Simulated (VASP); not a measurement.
# BW2 (I4/mcm) in VASP: single point with PBEsol

Aim: the single point of BW2 with PBEsol.

All numbers are computed with VASP 6.6.1; they aren't measurements. Logs are shortened: lines on timing, memory, paths and dates and some standing lists are left out, and cuts for length are marked.

## 1. The cell of the first run

The structure is tetragonal, space group I4/mcm (No. 140). Conventional cell: a = 5.536 Å, b = 5.536 Å, c = 4.751 Å, α = 90.00°, β = 90.00°, γ = 90.00°. Within 3.1 Å of B (site symmetry 422) lie 8 W at 2.37 Å and 2 B at 2.38 Å. Within 3.1 Å of W (site symmetry m2m) lie 4 B at 2.37 Å and 11 W at 2.66 to 3.03 Å.

## 2. Single point, PBEsol

Contents of INCAR:

```
PREC = Accurate
ENCUT = 500
EDIFF = 1E-6
ISMEAR = 0
SIGMA = 0.1
LREAL = False
LASPH = True
NELM = 120
ALGO = Normal
ISIF = 2
LWAVE = False
LCHARG = False
GGA = PS
NBANDS = 40
GGA_COMPAT = False
```

Contents of KPOINTS:

```
regular mesh
0
Gamma
  10 10 10
```

Contents of POSCAR:

```
BW2
1.0
   -2.7681246710      2.7681246710      2.3753454728
    2.7681246710     -2.7681246710      2.3753454728
    2.7681246710      2.7681246710     -2.3753454728
B W
2 4
Direct
    0.2500000000      0.2500000000      0.0000000000
    0.7500000000      0.7500000000      0.0000000000
    0.6699259868      0.1699259868      0.8398519736
    0.1699259868      0.3300740132      0.5000000000
    0.3300740132      0.8300740132      0.1601480264
    0.8300740132      0.6699259868      0.5000000000
```

Potentials or basis: VASP PAW PBE potentials, release 64 (B, W_sv).

The run is started by

```
cat potpaw_PBE.64/B/POTCAR potpaw_PBE.64/W_sv/POTCAR > POTCAR
mpirun -np 1 vasp_std > vasp.out
```

OUTCAR:

```text
PREC = Accurate
   ENCUT = 500
   EDIFF = 1E-6
   ISMEAR = 0
   LREAL = False
   LASPH = True
   NELM = 120
   ISIF = 2
   GGA = PS

 ion  position               nearest neighbor table
   1  0.250  0.250  0.000-   5 2.37   3 2.37   4 2.37   4 2.37   6 2.37   6 2.37   5 2.37   3 2.37

   2  0.750  0.750  0.000-   5 2.37   3 2.37   6 2.37   6 2.37   4 2.37   4 2.37   3 2.37   5 2.37

   3  0.670  0.170  0.840-   1 2.37   2 2.37   1 2.37   2 2.37   5 2.66   5 2.69   5 2.69   6 2.91
                             4 2.91   4 2.91   6 2.91   6 3.03   4 3.03   4 3.03   6 3.03
   4  0.170  0.330  0.500-   2 2.37   1 2.37   1 2.37   2 2.37   6 2.66   6 2.69   6 2.69   3 2.91
                             5 2.91   5 2.91   3 2.91   3 3.03   5 3.03   3 3.03   5 3.03
   5  0.330  0.830  0.160-   1 2.37   2 2.37   1 2.37   2 2.37   3 2.66   3 2.69   3 2.69   6 2.91
                             4 2.91   6 2.91   4 2.91   4 3.03   6 3.03   6 3.03   4 3.03
   6  0.830  0.670  0.500-   1 2.37   2 2.37   2 2.37   1 2.37   4 2.66   4 2.69   4 2.69   5 2.91
                             3 2.91   3 2.91   5 2.91   5 3.03   3 3.03   3 3.03   5 3.03

  LATTYP: Found a body centered tetragonal cell.
 ALAT       =     5.5362493420
 C/A-ratio  =     0.8581063916

  Lattice vectors:

 A1 = (  -2.7681246710,   2.7681246710,   2.3753454728)
 A2 = (   2.7681246710,  -2.7681246710,   2.3753454728)
 A3 = (   2.7681246710,   2.7681246710,  -2.3753454728)

Analysis of symmetry for initial positions (statically):
=====================================================================
 Subroutine PRICEL returns:
 Original cell was already a primitive cell.

 Routine SETGRP: Setting up the symmetry group for a
 body centered tetragonal supercell.

 Subroutine GETGRP returns: Found 16 space group operations
 (whereof  8 operations were pure point group operations)
 out of a pool of 16 trial point group operations.

The static configuration has the point symmetry C_4h.
 The point group associated with its full space group is D_4h.

Analysis of symmetry for dynamics (positions and initial velocities):
=====================================================================
 Subroutine PRICEL returns:
 Original cell was already a primitive cell.

 Routine SETGRP: Setting up the symmetry group for a
 body centered tetragonal supercell.

 Subroutine GETGRP returns: Found 16 space group operations
 (whereof  8 operations were pure point group operations)
 out of a pool of 16 trial point group operations.

The dynamic configuration has the point symmetry C_4h.
 The point group associated with its full space group is D_4h.

 Subroutine INISYM returns: Found 16 space group operations
 (whereof  8 operations are pure point group operations),
 and found     1 'primitive' translations

----------------------------------------------------------------------------------------

                                     Primitive cell

  volume of cell :      72.8045

  direct lattice vectors                    reciprocal lattice vectors
    -2.768124671  2.768124671  2.375345473     0.000000000  0.180627703  0.210495697
     2.768124671 -2.768124671  2.375345473     0.180627703  0.000000000  0.210495697
     2.768124671  2.768124671 -2.375345473     0.180627703  0.180627703  0.000000000

  length of vectors
     4.579005842  4.579005842  4.579005842     0.277371241  0.277371241  0.255446147

  position of ions in fractional coordinates (direct lattice)
     0.250000000  0.250000000  0.000000000
     0.750000000  0.750000000  0.000000000
     0.669925987  0.169925987  0.839851974
     0.169925987  0.330074013  0.500000000
     0.330074013  0.830074013  0.160148026
     0.830074013  0.669925987  0.500000000

  ion indices of the primitive-cell ions
   primitive index   ion index
                 1           1
                 2           2
                 3           3
                 4           4
                 5           5
                 6           6

----------------------------------------------------------------------------------------

 KPOINTS: regular mesh

Automatic generation of k-mesh.
 Grid dimensions read from file:
 generate k-points for:   10   10   10

 Generating k-lattice:

  Cartesian coordinates                     Fractional coordinates (reciprocal lattice)
     0.000000000  0.018062770  0.021049570     0.100000000 -0.000000000  0.000000000
     0.018062770  0.000000000  0.021049570    -0.000000000  0.100000000  0.000000000
     0.018062770  0.018062770  0.000000000     0.000000000  0.000000000  0.100000000

  Length of vectors
     0.027737124  0.027737124  0.025544615

  Shift w.r.t. Gamma in fractional coordinates (k-lattice)
     0.000000000  0.000000000  0.000000000

 Subroutine IBZKPT returns following result:
 ===========================================

 Found    102 irreducible k-points:

 Following reciprocal coordinates:
            Coordinates               Weight
  0.000000  0.000000  0.000000      1.000000
  0.100000 -0.000000  0.000000      8.000000
  0.200000 -0.000000  0.000000      8.000000
  0.300000 -0.000000  0.000000      8.000000
  0.400000  0.000000  0.000000      8.000000
  0.500000 -0.000000  0.000000      4.000000
[... 16 lines left out ...]
  0.300000  0.300000  0.000000      8.000000
  0.400000  0.300000  0.000000     16.000000
 [... further k-points ...]
   k-points           NKPTS =    102   k-points in BZ     NKDIM =    102   number of bands    NBANDS=     40
   number of dos      NEDOS =    301   number of ions     NIONS =      6
   total plane-waves  NPLWV =  46656
   dimension x,y,z NGX =    36 NGY =   36 NGZ =   36
   dimension x,y,z NGXF=    72 NGYF=   72 NGZF=   72
   ions per type =               2   4
   NGX,Y,Z   is equivalent  to a cutoff of  13.07, 13.07, 13.07 a.u.
   NGXF,Y,Z  is equivalent  to a cutoff of  26.14, 26.14, 26.14 a.u.
 SYSTEM =  unknown system
   PREC   = accura    normal or accurate (medium, high low for compatibility)
   ISTART =      0    job   : 0-new  1-cont  2-samecut
   ICHARG =      2    charge: 1-file 2-atom 10-const
   ISPIN  =      1    spin polarized calculation?
   LNONCOLLINEAR =      F non collinear calculations
   LSORBIT =      F    spin-orbit coupling
   LASPH  =      T    aspherical Exc in radial PAW
   ENCUT  =  500.0 eV  36.75 Ry    6.06 a.u.   8.35  8.35  8.35*2*pi/ulx,y,z
   NELM   =    120;   NELMIN=  2; NELMDL= -5     # of ELM steps
   EDIFF  = 0.1E-05   stopping-criterion for ELM
   LREAL  =      F    real-space projection
[... 7 lines left out ...]
   TEBEG  =    0.0;   TEEND  =   0.0 temperature during run
   PSTRESS=    0.0 pullay stress
   NELECT =      62.0000    total number of electrons
   NUPDOWN=      -1.0000    fix difference up-down
   EMIN   =  10.00;   EMAX   =-10.00  energy-range for DOS
   EFERMI =   0.00;   METHOD = LEGACY
   ISMEAR =     0;   SIGMA  =   0.10  broadening in eV -4-tet -1-fermi 0-gaus
   EFERMI_NEDOS =   21; number of points for ismear=-14 and -15
   IALGO  =     38    algorithm
   IMIX   =      4    mixing-type and parameters
     AMIX     =   0.40;   BMIX     =  1.00
     AMIX_MAG =   1.60;   BMIX_MAG =  1.00
  volume/ion in A,a.u.               =      12.13        81.88
  Fermi-wavevector in a.u.,A,eV,Ry     =   1.551741  2.932366 32.761491  2.407902
  Thomas-Fermi vector in A             =   2.656217
   LORBIT       =      0    0 simple, 1 ext, 2 COOP (PROOUT), +10 PAW based schemes
   GGA     = PS    functional components
   LHFCALC =     F    Hartree Fock is set to
   AEXX    =    0.0000 exact exchange contribution
   IVDW    =     0    specifies the selected vdW correction
   LEPSILON=     F    determine dielectric tensor
   LRPA    =     F    only Hartree local field effects (RPA)
 non-spin polarized calculation
 Gauss-broadening in eV      SIGMA  =   0.10
  energy-cutoff  :      500.00
  volume of cell :       72.80
 maximum number of plane-waves:      1870
 NGX is ok and might be reduce to    36
   NGX = 17   NGY = 17   NGZ = 17

 number of electron      62.0000001 magnetization

 Free energy of the ion-electron system (eV)
  ---------------------------------------------------
  ext. energy  EPLUGINS =         0.00000000
  ---------------------------------------------------
  free energy    TOTEN  =       -71.09156327 eV

  energy without entropy =      -71.07363563  energy(sigma->0) =      -71.08259945

 E-fermi :  11.4968     XC(G=0): -13.8284

 val. band max:       11.4939903883   @ k =  -0.1000   0.1000   0.1000
 cond. band min:      11.5006224062   @ k =  -0.4000  -0.4000   0.3000
 fundamental gap:      0.0066320179
 Fermi energy:        11.4968260096

 k-point     1 :       0.0000    0.0000    0.0000
  band No.  band energies     occupation
      1     -62.6316      2.00000
      2     -62.5417      2.00000
      3     -62.4678      2.00000
      4     -62.4678      2.00000
      5     -27.2248      2.00000
      6     -27.1870      2.00000
[... 32 lines left out ...]
     39      17.1866      0.00000
     40      17.3349      0.00000

 k-point     2 :       0.1000   -0.0000    0.0000
  band No.  band energies     occupation
      1     -62.6274      2.00000
      2     -62.5409      2.00000
      3     -62.4709      2.00000
      4     -62.4699      2.00000
      5     -27.2485      2.00000
      6     -27.2133      2.00000
[... 32 lines left out ...]
     39      16.8197      0.00000
     40      17.2700      0.00000

 k-point     3 :       0.2000   -0.0000    0.0000
  band No.  band energies     occupation
      1     -62.6152      2.00000
      2     -62.5387      2.00000
      3     -62.4795      2.00000
      4     -62.4759      2.00000
      5     -27.2925      2.00000
      6     -27.2611      2.00000
[... 32 lines left out ...]
     39      16.2700      0.00000
     40      16.8626      0.00000

 k-point     4 :       0.3000   -0.0000    0.0000
  band No.  band energies     occupation
      1     -62.5968      2.00000
      2     -62.5362      2.00000
      3     -62.4922      2.00000
      4     -62.4845      2.00000
      5     -27.3291      2.00000
      6     -27.3061      2.00000
[... 32 lines left out ...]
     39      15.9189      0.00000
     40      16.3410      0.00000
[... 772 lines left out ...]
     39      16.5361      0.00000
     40      16.8677      0.00000

 k-point    23 :       0.3000    0.3000    0.0000
  band No.  band energies     occupation
      1     -62.5548      2.00000
      2     -62.5414      2.00000
      3     -62.5184      2.00000
      4     -62.4953      2.00000
      5     -27.3720      2.00000
      6     -27.1688      2.00000
[... 32 lines left out ...]
     39      15.5362      0.00000
     40      15.9264      0.00000

 k-point    24 :       0.4000    0.3000    0.0000
  band No.  band energies     occupation
      1     -62.5683      2.00000
      2     -62.5335      2.00000
      3     -62.5223      2.00000
      4     -62.4859      2.00000
      5     -27.3432      2.00000
      6     -27.2193      2.00000
[... 32 lines left out ...]
     39      15.4220      0.00000
     40      15.9628      0.00000

 [... further k-points ...]
[... 5 lines left out ...]
  --------------------------------------------------------------------------------------
  -------------------------------------------------------------------------------------
  Total        0.3292291      0.3292291      0.3221356      0.0000000     -0.0000000      0.0000000
  in kB        7.2452065      7.2452065      7.0891013      0.0000000     -0.0000000      0.0000000
  external PRESSURE =       7.1931714 kB  Pullay stress =       0.0000000 kB

 VOLUME and BASIS-vectors are now :
 -----------------------------------------------------------------------------
  energy-cutoff  :      500.00
  volume of cell :       72.80
      direct lattice vectors                 reciprocal lattice vectors
    -2.768124671  2.768124671  2.375345473     0.000000000  0.180627703  0.210495697
     2.768124671 -2.768124671  2.375345473     0.180627703  0.000000000  0.210495697
     2.768124671  2.768124671 -2.375345473     0.180627703  0.180627703  0.000000000

 POSITION                                       TOTAL-FORCE (eV/Angst)
 -----------------------------------------------------------------------------------
      0.00000      0.00000      1.18767         0.000000     -0.000000      0.000000
      0.00000      0.00000      3.56302         0.000000     -0.000000      0.000000
      0.94075      3.70888      0.00000        -0.000236     -0.000236      0.000000
      1.82737      0.94075      0.00000         0.000236     -0.000236      0.000000
      1.82737     -0.94075      2.37535         0.000236      0.000236     -0.000000
      0.94075      1.82737      2.37535        -0.000236      0.000236     -0.000000
 -----------------------------------------------------------------------------------
    total drift:                                0.000000     -0.000000     -0.000000

  FREE ENERGIE OF THE ION-ELECTRON SYSTEM (eV)
  ---------------------------------------------------
  free  energy   TOTEN  =       -71.0915632718 eV

  energy  without entropy=      -71.0736356267  energy(sigma->0) =      -71.08259945
```

Run time: 5.8 min. Hardware: 1 thread of Intel Xeon 8259CL, shared host; peak memory 0.35 GiB.

Results:

- Free energy: -71.0916 eV
- Pressure: 0.7 GPa
- Band gap on the k mesh: zero (bands 31 and 32 overlap by 0.93 eV)

Levels at points of the mesh, in eV from the Fermi level:
| k point | band 29 | band 30 | band 31 | band 32 | band 33 | band 34 |
| --- | --- | --- | --- | --- | --- | --- |
| (0.00, 0.00, 0.00) | -1.60 | -1.17 | 0.01 | 0.82 | 0.82 | 1.41 |
| (0.50, 0.00, 0.00) | -1.73 | -1.73 | 0.29 | 0.29 | 1.97 | 1.97 |
| (0.50, 0.50, 0.00) | -1.29 | -0.59 | -0.49 | 0.33 | 0.38 | 0.66 |
| (0.50, 0.50, 0.50) | -1.92 | -1.86 | -1.12 | 0.00 | 0.00 | 0.24 |

Caveat: the PAW data sets were made with another functional, which shifts forces and pressure a little; spin-orbit coupling is left out, which moves the levels of the heavy elements.
